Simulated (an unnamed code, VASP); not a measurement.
# MoSe2 in two plane-wave programs, part 2 of 2

Wanted: the spread between two codes on one cell, functional and k mesh. Of the first pair: The structure shown is the start of the unnamed-code relaxation below; VASP solves that cell, so the two are compared at the walk's first step.

VASP 6.6.1 and the unnamed code.

So far: Starting point; the unnamed code: relaxation, PBEsol with D3(BJ); VASP: single point, PBEsol with D3(BJ), start cell, pair 1.

### Step 4. Differences

Known differences besides the potentials themselves: the data sets hold 92 valence electrons in the unnamed code (on its default PAW (the set named soft_2) files) and 52 in VASP; the cutoff is 420 eV in the unnamed code and 400 eV in VASP; the unnamed code makes its cores anew for this functional, VASP keeps those of its PBE data sets. Total energies have different zeros and are not compared.

Forces (eV/Å; atoms numbered as in POSCAR):

```
atom       unnamed x, y, z          VASP x, y, z
 Se1   0.000, 0.000, 0.689   0.000, 0.000, 0.744
 Se2  0.000, 0.000, -0.838  0.000, 0.000, -0.892
 Se3   0.000, 0.000, 0.838   0.000, 0.000, 0.892
 Se4  0.000, 0.000, -0.689  0.000, 0.000, -0.744
 Mo5  0.000, 0.000, -0.045  0.000, 0.000, -0.045
 Mo6   0.000, 0.000, 0.045   0.000, 0.000, 0.045
```

The forces differ by 26 meV/Å r.m.s., which is 6.6 % of the r.m.s. force of 0.387 eV/Å (both taken over all components). Where the cell holds vacuum, a pressure given here is an average over it and none of the material.

### Step 5. Further runs

Further runs change the set-up of one program: the unnamed code's method, potentials or start, or VASP's data sets, cutoff or form of LDA. The table gives that difference for each run.

| run | r.m.s. force difference (meV/Å) |
| --- | --- |
| as above | 26 |
| VASP with the data sets Se_sv_GW and Mo and a cutoff of 620 eV | 10 |

### Step 6. The unnamed code: relaxation, PBEsol with D3(BJ)

This run makes the geometry at which the two programs are then compared.

The structure compared here is the end of the unnamed-code relaxation.

This is the run of step 2 again, met here at its other cell.

### Step 7. VASP: single point, PBEsol with D3(BJ), cell relaxed in part, pair 2

The same cell, functional, mesh and smearing now go to VASP, with its own data sets.

The input, INCAR:

```
SYSTEM = MoSe2
PREC = Accurate
ENCUT = 500
EDIFF = 1E-06
NELM = 120
ISMEAR = -1
SIGMA = 0.02
LREAL = .FALSE.
ALGO = Normal
GGA = PS
IVDW = 12
NBANDS = 32
LASPH = .TRUE.
LORBIT = 11
LWAVE = .FALSE.
LCHARG = .FALSE.
ISIF = 2
GGA_COMPAT = .FALSE.
EFERMI = MIDGAP
KPAR = 2
```

The input, POSCAR:

```
MoSe2
1.0
    3.2316511897      0.0000000000      0.0000000000
   -1.6158255948      2.7986920264      0.0000000000
    0.0000000000      0.0000000000     25.6750000000
Se Mo
4 2
Direct
    0.3333333334      0.6666666666      0.6854900762
    0.3333333334      0.6666666666      0.5553148399
    0.6666666667      0.3333333333      0.4446851601
    0.6666666667      0.3333333333      0.3145099238
    0.6666666667      0.3333333333      0.6204262020
    0.3333333334      0.6666666666      0.3795737980
```

The input, KPOINTS:

```
Automatic mesh
0
Gamma
12 12 1
0 0 0
```

PAW data sets: Se and Mo_sv (PBE family, release 64).

On the command line:

```
mpirun -np 2 vasp_std
```

Numbers of over 12 decimals in the logs are rounded to 6 here.

The program printed:

```text
[banner, memory and clock lines left out]
running    2 mpi-ranks, on    1 nodes
[...]
[... a notice as in an earlier step ...]

 LDA part: xc-table for (Slater+PW92), standard interpolation
 POSCAR, INCAR and KPOINTS ok, starting setup
[...]
entering main loop
       N       E                     dE             d eps       ncg     rms          rms(c)
DAV:   1     0.420924286794E+03    0.42092E+03   -0.27229E+04  1512   0.134E+03
DAV:   2    -0.169657795749E+02   -0.43789E+03   -0.42878E+03  1576   0.322E+02
DAV:   3    -0.444165882369E+02   -0.27451E+02   -0.27131E+02  1512   0.728E+01
DAV:   4    -0.451987525883E+02   -0.78216E+00   -0.77723E+00  1632   0.121E+01
[...]
DAV:  21    -0.431620588109E+02   -0.13216E-04   -0.95819E-07  1024   0.186E-03    0.422E-04
DAV:  22    -0.431620621726E+02   -0.33618E-05   -0.16405E-07   904   0.821E-04    0.453E-04
DAV:  23    -0.431620630396E+02   -0.86697E-06   -0.46496E-08   752   0.483E-04
   1 F= -.45402191E+02 E0= -.45402191E+02  d E =-.321386E-11
```

Hardware: 2 MPI ranks of Intel Xeon Platinum 8259CL at 2.50GHz (Skylake/Cascade Lake), shared host.

Parts of OUTCAR (step 7):

```text
 Edisp (eV)   -2.24013

  Total       0.23588     0.23588     0.30974     0.00000     0.00000     0.00000
  in kB       1.62745     1.62745     2.13703     0.00000     0.00000     0.00000
  external pressure =        1.80 kB  Pullay stress =        0.00 kB

 POSITION                                       TOTAL-FORCE (eV/Angst)
 -----------------------------------------------------------------------------------
      0.00000      1.86579     17.59996        -0.000000      0.000000      0.049782
      0.00000      1.86579     14.25771         0.000000     -0.000000     -0.048449
      1.61583      0.93290     11.41729        -0.000000      0.000000      0.048449
      1.61583      0.93290      8.07504         0.000000     -0.000000     -0.049782
      1.61583      0.93290     15.92944         0.000000      0.000000      0.000632
      0.00000      1.86579      9.74556        -0.000000     -0.000000     -0.000632
 -----------------------------------------------------------------------------------
    total drift:                               -0.000001      0.000001      0.000000

  FREE ENERGIE OF THE ION-ELECTRON SYSTEM (eV)
  ---------------------------------------------------
  free  energy   TOTEN  =       -45.4021913252 eV

  energy  without entropy=      -45.4021913252  energy(sigma->0) =      -45.40219133

[... 1 part as in an earlier step ...]

[... 2 further parts left out ...]
[key lines of the parts left out:]
E-fermi :   1.4037
```

### Step 8. Differences

What differs besides the data sets and the points named for the pairs above, as far as they apply: the data sets hold 92 valence electrons in the unnamed code (on its default PAW (the set named soft_2) files) and 52 in VASP; the cutoff is 420 eV in the unnamed code and 500 eV in VASP; the unnamed code's pressure holds a Pulay correction, VASP's none. Total energies have different zeros and are not compared.

Both answers:

```csv
quantity,unnamed code,VASP,difference
pressure (GPa),0.00,0.18,-0.18
gap on the k mesh (eV),0.943,0.938,+0.005
```

Forces (eV/Å; atoms numbered as in POSCAR):

```csv
atom,"unnamed code x, y, z","VASP x, y, z"
Se1,"0.000, 0.000, 0.000","0.000, 0.000, 0.050"
Se2,"0.000, 0.000, 0.000","0.000, 0.000, -0.048"
Se3,"0.000, 0.000, 0.000","0.000, 0.000, 0.048"
Se4,"0.000, 0.000, 0.000","0.000, 0.000, -0.050"
Mo5,"0.000, 0.000, 0.000","0.000, 0.000, 0.001"
Mo6,"0.000, 0.000, 0.000","0.000, 0.000, -0.001"
```

The forces differ by 23 meV/Å r.m.s., where the r.m.s. force is 0.000 eV/Å in the unnamed code and 0.023 eV/Å in VASP: the atoms lie near their places of rest in the unnamed code, so a percentage would say little (all taken over all components). A gap on the mesh is an upper bound, since the band edges may lie between its points. Where the cell holds vacuum, a pressure given here is an average over it and none of the material.

### Step 9. What came out

```json
{
 "r.m.s. force difference (single point, PBEsol with D3(BJ), start cell, pair 1)": "6.6 % of the r.m.s. force",
 "r.m.s. force difference (single point, PBEsol with D3(BJ), cell relaxed in part, pair 2)": "23 meV/Å"
}
```

In words: The r.m.s. force difference is 6.6 % of the r.m.s. force (single point, PBEsol with D3(BJ), start cell, pair 1), beyond the 3 % picked in this series as the mark of a large difference. The data sets hold unlike numbers of valence electrons (92 in the unnamed code and 52 in VASP), so part of the differences may come from the potentials. Single point, PBEsol with D3(BJ), start cell, pair 1, VASP with the data sets Se_sv_GW and Mo and a cutoff of 620 eV: r.m.s. force difference goes from 26 to 10 meV/Å. What causes the difference of the single point, PBEsol with D3(BJ), cell relaxed in part, pair 2 pair stays open here. How closely two codes agree says nothing of how well the functional describes the real material.

[Lines on the potential files, build, host, timing and source positions are cut from VASP's logs without a mark.]

[Logs are printed without paths, hosts, clocks, repeated set-up lines and the standing remarks that a program may print on its own settings, such as how far it seeks lower states.]

[Hosts, paths, dates, database ids (printed as entryN), source tags and the programs' standing remarks are cut or masked in the printed files.]

[VASP runs that did not converge can be left out without a line of their own.]
